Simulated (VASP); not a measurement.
These are vdW-DF2, VASP's PBE PAW potentials (set 64) (plane waves; VASP 6.6.1) values and carry that method's errors. For the first row: Run with 520 eV cut-off, 8×8×8 Γ-centred mesh, first-order Methfessel-Paxton smearing of 0.10 eV, potentials Cu Au.

| system | energy (eV/atom) |
|---|---|
| Cu$_{3}$Au (L1_2) | -0.3357 |
| Cu (fcc) | -0.3709 |
| Au (fcc) | -0.1126 |

The references are the elements' solids at the same level; no temperature or zero-point terms are added.  Spin-orbit coupling is left out of all three rows.

### Question
What is the formation energy per atom of Cu₃Au?

### Answer
The references average (3×(-0.3709) + 1×(-0.1126))/4 = -0.3063 eV, so the formation energy is -0.3357 − (-0.3063) = -0.029 eV/atom. Measured: -0.074 eV/atom at 320 K (as given by Niraj K. Nepal et al., Physical Review B (2019), arXiv:1905.09348).
